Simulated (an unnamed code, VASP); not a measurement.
# HfO2 in two plane-wave programs

Aim: how closely do two programs agree when they are given the same cell, functional and k mesh? The cell is taken from a series of runs on this material, whose earlier steps may have relaxed, scaled, displaced or heated it; both programs get it as it stands.

Method: plane waves, with VASP 6.6.1 beside it; LDA, in the unnamed code.

## (1) The starting structure

Symmetry: Fm-3m, No. 225, cubic system. Conventional cell: a = 4.951 Å, b = 4.951 Å, c = 4.951 Å, α = 90.00°, β = 90.00°, γ = 90.00°. Nearest to Hf lie 8 O at 2.14 Å. Nearest to O lie 4 Hf at 2.14 Å. Farther neighbours and most contacts between anions are not listed.

Coordinates:

```xyz
3
Lattice="0.0000 2.4756 2.4756 2.4756 0.0000 2.4756 2.4756 2.4756 0.0000" Properties=species:S:1:pos:R:3 pbc="T T T"
Hf    0.0000    0.0000    0.0000
O     1.2378    1.2378    1.2378
O     3.7134    3.7134    3.7134
```

## (2) VASP: zone-centre phonons, LDA

Second derivatives magnify differences that forces hide, and they need a tight electronic threshold.

Lines of VASP's logs that name or quote its potential files are left out.

File INCAR:

```
SYSTEM = HfO2
PREC = Accurate
ENCUT = 600
EDIFF = 1E-08
NELM = 120
ISMEAR = 0
SIGMA = 0.01
LREAL = .FALSE.
ALGO = Normal
GGA = PW92
NBANDS = 17
LASPH = .TRUE.
LORBIT = 11
LWAVE = .FALSE.
LCHARG = .FALSE.
ISIF = 2
IBRION = 8
LEPSILON = .TRUE.
GGA_COMPAT = .FALSE.
EFERMI = MIDGAP
KPAR = 2
```

File POSCAR:

```
HfO2
1.0
    0.0000000000      2.4756032454      2.4756032454
    2.4756032454      0.0000000000      2.4756032454
    2.4756032454      2.4756032454      0.0000000000
Hf O
1 2
Direct
    0.0000000000      0.0000000000      0.0000000000
    0.2500000000      0.2500000000      0.2500000000
    0.7500000000      0.7500000000      0.7500000000
```

File KPOINTS:

```
Automatic mesh
0
Gamma
8 8 8
0 0 0
```

The projector-augmented-wave data sets are Hf_pv and O (LDA family, release 64).

The run is started by

```bash
> mpirun -np 2 vasp_std
```

Numbers of over 12 decimals in the logs are rounded to 6 here.

Output:

```text
[banner, memory and clock lines left out]
running    2 mpi-ranks, on    1 nodes
 distrk:  each k-point on    1 cores,    2 groups
 distr:  one band on    1 cores,    1 groups

 POSCAR found type information on POSCAR HfO
 POSCAR found :  2 types and       3 ions
|                                                                             |
|               ----> ADVICE to this user running VASP <----                  |
|                                                                             |
|     You enforced a specific xc type in the INCAR file but a different       |
|     [... a line on the potential file left out ...]
|     I HOPE YOU KNOW WHAT YOU ARE DOING!                                     |
|                                                                             |

 LDA part: xc-table for (Slater(with rela. corr.)+PW92), standard interpolation
 POSCAR, INCAR and KPOINTS ok, starting setup
 FFT: planning ... GRIDC
 FFT: planning ... GRID_SOFT
 FFT: planning ... GRID
 WAVECAR not read
 entering main loop
       N       E                     dE             d eps       ncg     rms          rms(c)
DAV:   1     0.100755541293E+03    0.10076E+03   -0.13951E+04   986   0.145E+03
DAV:   2    -0.344932010625E+02   -0.13525E+03   -0.13285E+03  1247   0.322E+02
DAV:   3    -0.386401014813E+02   -0.41469E+01   -0.41366E+01  1191   0.504E+01
DAV:   4    -0.386608071773E+02   -0.20706E-01   -0.20700E-01  1227   0.391E+00
DAV:   5    -0.386609297938E+02   -0.12262E-03   -0.12261E-03  1195   0.285E-01    0.576E+01
DAV:   6    -0.332786822704E+02    0.53822E+01   -0.21789E+01  1008   0.343E+01    0.480E+01
DAV:   7    -0.331393400364E+02    0.13934E+00   -0.67350E-01  1137   0.713E+00    0.309E+01
DAV:   8    -0.330947722383E+02    0.44568E-01   -0.17630E-01  1016   0.402E+00    0.769E+00
DAV:   9    -0.330822584256E+02    0.12514E-01   -0.36765E-02  1054   0.166E+00    0.243E+00
DAV:  10    -0.330819172497E+02    0.34118E-03   -0.21310E-03  1208   0.364E-01    0.742E-02
DAV:  11    -0.330819134094E+02    0.38403E-05   -0.11857E-04  1188   0.909E-02    0.513E-02
DAV:  12    -0.330819139192E+02   -0.50984E-06   -0.55421E-06  1197   0.188E-02    0.232E-02
DAV:  13    -0.330819139839E+02   -0.64628E-07   -0.16490E-07  1283   0.357E-03    0.239E-03
DAV:  14    -0.330819139853E+02   -0.14063E-08   -0.21479E-09   721   0.445E-04
   1 F= -.33081914E+02 E0= -.33081914E+02  d E =0.000000E+00
 Linear response reoptimize wavefunctions to high precision
DAV:   1    -0.330819139856E+02   -0.36493E-09   -0.10914E-09   894   0.318E-04
DAV:   2    -0.330819139856E+02   -0.12051E-10   -0.11182E-10   562   0.874E-05
 Linear response G [H, r] |phi>, progress :
  Direction:   1
       N       E                     dE             d eps       ncg     rms
RMM:   1    -0.924777150642E+02   -0.92478E+02    0.75671E+02  1453   0.189E+02
RMM:   2    -0.898768976244E+02    0.26008E+01   -0.19510E+01  1586   0.300E+01
RMM:   3    -0.899123773290E+02   -0.35480E-01   -0.89523E-01  1964   0.396E+00
RMM:   4    -0.899207157771E+02   -0.83384E-02   -0.66460E-02  2022   0.832E-01
RMM:   5    -0.899213364954E+02   -0.62072E-03   -0.35712E-03  2049   0.186E-01
RMM:   6    -0.899213729069E+02   -0.36412E-04   -0.35426E-04  2036   0.483E-02
RMM:   7    -0.899213748775E+02   -0.19706E-05   -0.65129E-05  2041   0.147E-02
RMM:   8    -0.899213748419E+02    0.35630E-07    0.28200E-05  1857   0.574E-03
RMM:   9    -0.899213741840E+02    0.65788E-06    0.24734E-04  1792   0.378E-03
RMM:  10    -0.899213744120E+02   -0.22802E-06    0.17057E-04  1705   0.314E-03
RMM:  11    -0.899213748026E+02   -0.39062E-06    0.19542E-04  1517   0.300E-03
RMM:  12    -0.899213747060E+02    0.96621E-07    0.28048E-04  1370   0.292E-03
RMM:  13    -0.899213746598E+02    0.46227E-07    0.24901E-04  1315   0.289E-03
 Linear response G [H, r] |phi>, progress :
  Direction:   2
       N       E                     dE             d eps       ncg     rms
RMM:   1    -0.890171295409E+02   -0.89017E+02    0.80524E+02  1455   0.189E+02
RMM:   2    -0.861574499174E+02    0.28597E+01   -0.19875E+01  1595   0.305E+01
RMM:   3    -0.861787753100E+02   -0.21325E-01   -0.75931E-01  1974   0.391E+00
RMM:   4    -0.861854701947E+02   -0.66949E-02   -0.45858E-02  2014   0.810E-01
RMM:   5    -0.861859888052E+02   -0.51861E-03   -0.43829E-03  2047   0.201E-01
RMM:   6    -0.861860270279E+02   -0.38223E-04   -0.47260E-04  2019   0.540E-02
RMM:   7    -0.861860273949E+02   -0.36697E-06   -0.52994E-05  2029   0.154E-02
RMM:   8    -0.861860270004E+02    0.39445E-06    0.20935E-04  1850   0.624E-03
RMM:   9    -0.861860267280E+02    0.27241E-06    0.20672E-04  1772   0.410E-03
RMM:  10    -0.861860270889E+02   -0.36086E-06    0.26051E-04  1683   0.340E-03
RMM:  11    -0.861860272064E+02   -0.11753E-06    0.21022E-04  1564   0.324E-03
[...]
change of polarisation eV/A/(eV/A) component  1 :     0.782     0.012    -0.014
 dielectric tensor                  component  1 :     5.664     0.074    -0.082
 Linear response to external field (no local field effect), progress :
  Direction:   2
       N       E                     dE             d eps       ncg     rms          rms(c)
RMM:   1    -0.338116492415E+00   -0.33812E+00   -0.13175E+00  2069   0.369E+00
RMM:   2    -0.346781330972E+00   -0.86648E-02   -0.92914E-03  1594   0.631E-01
[...]
N       E                     dE             d eps       ncg     rms          rms(c)
RMM:   1    -0.371671901920E+00   -0.37167E+00   -0.15035E+00  4093   0.379E+00
RMM:   2    -0.379570230844E+00   -0.78983E-02   -0.10894E-02  3242   0.650E-01    0.164E+00
RMM:   3    -0.369818141376E+00    0.97521E-02   -0.67174E-03  3088   0.603E-01    0.848E-01
RMM:   4    -0.375660682519E+00   -0.58425E-02   -0.78092E-03  3313   0.638E-01    0.161E-01
RMM:   5    -0.377338616032E+00   -0.16779E-02   -0.22260E-04  3322   0.108E-01    0.763E-02
RMM:   6    -0.378188848792E+00   -0.85023E-03   -0.14063E-05  3546   0.267E-02    0.325E-02
RMM:   7    -0.378245518665E+00   -0.56670E-04   -0.13659E-06  3483   0.769E-03    0.718E-03
RMM:   8    -0.378254239542E+00   -0.87209E-05   -0.11457E-07  3727   0.186E-03    0.123E-03
RMM:   9    -0.378254601104E+00   -0.36156E-06   -0.35880E-08  3575   0.499E-04    0.482E-04
RMM:  10    -0.378255617198E+00   -0.10161E-05    0.61876E-09  3184   0.184E-04    0.500E-05
RMM:  11    -0.378255561257E+00    0.55940E-07   -0.67602E-08  2085   0.121E-04    0.928E-06
 change of polarisation eV/A/(eV/A) component  2 :     0.010     0.725    -0.003
 dielectric tensor                  component  2 :     0.058     5.325    -0.017
 Linear response to external field, progress :
  Direction:   3
       N       E                     dE             d eps       ncg     rms          rms(c)
RMM:   1    -0.371709019586E+00   -0.37171E+00   -0.15039E+00  4079   0.379E+00
RMM:   2    -0.379569286962E+00   -0.78603E-02   -0.10932E-02  3240   0.650E-01    0.164E+00
RMM:   3    -0.369816687020E+00    0.97526E-02   -0.67172E-03  3090   0.603E-01    0.848E-01
RMM:   4    -0.375662665225E+00   -0.58460E-02   -0.78211E-03  3304   0.638E-01    0.161E-01
RMM:   5    -0.377334176956E+00   -0.16715E-02   -0.22223E-04  3319   0.108E-01    0.768E-02
RMM:   6    -0.378188957788E+00   -0.85478E-03   -0.14166E-05  3543   0.268E-02    0.326E-02
RMM:   7    -0.378245376466E+00   -0.56419E-04   -0.13782E-06  3492   0.768E-03    0.722E-03
RMM:   8    -0.378254171469E+00   -0.87950E-05   -0.13098E-07  3707   0.186E-03    0.121E-03
RMM:   9    -0.378254550304E+00   -0.37883E-06   -0.52915E-08  3591   0.507E-04    0.471E-04
RMM:  10    -0.378255578468E+00   -0.10282E-05   -0.69232E-08  3183   0.194E-04    0.446E-05
RMM:  11    -0.378255514068E+00    0.64399E-07   -0.24209E-08  2054   0.130E-04    0.122E-05
RMM:  12    -0.378255497574E+00    0.16494E-07   -0.42427E-08  1697   0.126E-04    0.388E-06
 change of polarisation eV/A/(eV/A) component  3 :     0.001     0.008     0.725
 dielectric tensor                  component  3 :     0.009     0.048     5.325
 Linear response DOF=           2
 Linear response progress:
  Degree of freedom:   1/  2
       N       E                     dE             d eps       ncg     rms          rms(c)
RMM:   1    -0.229921488038E+00   -0.22992E+00    0.22674E+00  2477   0.954E+00
RMM:   2    -0.221511586659E+00    0.84099E-02   -0.27714E-02  3025   0.114E+00    0.932E-01
RMM:   3    -0.220741517842E+00    0.77007E-03   -0.10187E-03  3666   0.150E-01    0.487E-01
RMM:   4    -0.220141252019E+00    0.60027E-03   -0.10881E-04  3949   0.588E-02    0.217E-01
RMM:   5    -0.219813642206E+00    0.32761E-03   -0.19496E-05  4088   0.270E-02    0.229E-02
RMM:   6    -0.219832078501E+00   -0.18436E-04   -0.24586E-06  3921   0.910E-03    0.176E-02
RMM:   7    -0.219835680831E+00   -0.36023E-05   -0.43252E-07  4333   0.213E-03    0.129E-02
RMM:   8    -0.219834401346E+00    0.12795E-05   -0.10292E-05  4093   0.824E-04    0.327E-04
RMM:   9    -0.219834065258E+00    0.33609E-06   -0.60952E-06  4494   0.364E-04    0.165E-04
RMM:  10    -0.219834374588E+00   -0.30933E-06   -0.33017E-06  4183   0.193E-04    0.164E-05
RMM:  11    -0.219834395818E+00   -0.21230E-07   -0.14253E-06  4419   0.139E-04    0.469E-05
RMM:  12    -0.219834408230E+00   -0.12411E-07   -0.70660E-07  4333   0.117E-04    0.284E-05
RMM:  13    -0.219834416114E+00   -0.78845E-08   -0.30437E-07  3917   0.108E-04    0.228E-05
RMM:  14    -0.219834416773E+00   -0.65879E-09   -0.12615E-07  3396   0.104E-04    0.159E-05
RMM:  15    -0.219834420259E+00   -0.34857E-08   -0.97587E-08  3298   0.103E-04    0.228E-06
 first order change of Fermi-energy   0.10399E-03
 force on displaced ion       1 direction 1 :  -7.702   0.000   0.000
 Born effective charge ion    1 direction 1 :   5.563   0.000   0.000
 Linear response progress:
  Degree of freedom:   2/  2
       N       E                     dE             d eps       ncg     rms          rms(c)
RMM:   1    -0.369836137714E+00   -0.36984E+00    0.23028E-01  7012   0.382E+00
RMM:   2    -0.358406045948E+00    0.11430E-01   -0.10245E-02  5045   0.683E-01    0.811E-01
RMM:   3    -0.359685428777E+00   -0.12794E-02   -0.94032E-04  4660   0.193E-01    0.481E-01
RMM:   4    -0.361905770987E+00   -0.22203E-02   -0.83938E-04  4762   0.189E-01    0.520E-02
RMM:   5    -0.361654628972E+00    0.25114E-03   -0.39316E-05  5520   0.375E-02    0.280E-02
RMM:   6    -0.361611932198E+00    0.42697E-04   -0.16903E-06  5824   0.644E-03    0.265E-02
RMM:   7    -0.361607305026E+00    0.46272E-05   -0.11791E-07  5776   0.175E-03    0.115E-02
RMM:   8    -0.361604298240E+00    0.30068E-05   -0.55434E-08  5528   0.167E-03    0.621E-03
RMM:   9    -0.361606904356E+00   -0.26061E-05   -0.20967E-08  5829   0.395E-04    0.140E-03
RMM:  10    -0.361607207876E+00   -0.30352E-06   -0.20552E-08  6240   0.149E-04    0.496E-04
RMM:  11    -0.361607044936E+00    0.16294E-06   -0.11974E-07  6340   0.111E-04    0.431E-04
RMM:  12    -0.361607026305E+00    0.18631E-07   -0.28663E-07  6450   0.961E-05    0.901E-05
RMM:  13    -0.361607030733E+00   -0.44279E-08   -0.32006E-07  6239   0.899E-05    0.221E-06
RMM:  14    -0.361607034157E+00   -0.34233E-08   -0.32175E-07  5137   0.881E-05    0.861E-06
RMM:  15    -0.361607032709E+00    0.14476E-08   -0.32721E-07  4192   0.878E-05    0.440E-07
RMM:  16    -0.361607032501E+00    0.20766E-09   -0.33124E-07  3971   0.878E-05    0.131E-06
RMM:  17    -0.361607032240E+00    0.26104E-09   -0.33489E-07  3965   0.877E-05    0.893E-07
RMM:  18    -0.361607032396E+00   -0.15571E-09   -0.33697E-07  3954   0.877E-05    0.186E-07
RMM:  19    -0.361607032225E+00    0.17102E-09   -0.33786E-07  3939   0.877E-05    0.312E-08
 first order change of Fermi-energy   0.89362E-05
 force on displaced ion       2 direction 1 : -13.362   0.000   0.000
 Born effective charge ion    2 direction 1 :  -2.782   0.000   0.000
 Born effective charges drift removed
 Linear response finished
```

(Part 1 of 3 ends here.)

[Lines on the potential files, build, host, timing and source positions are cut from VASP's logs without a mark.]

[Logs are printed without paths, hosts, clocks, repeated set-up lines and the standing remarks that a program may print on its own settings, such as how far it seeks lower states.]

[Hosts, paths, dates, database ids (printed as entryN), source tags and the programs' standing remarks are cut or masked in the printed files.]

[VASP runs that did not converge can be left out without a line of their own.]
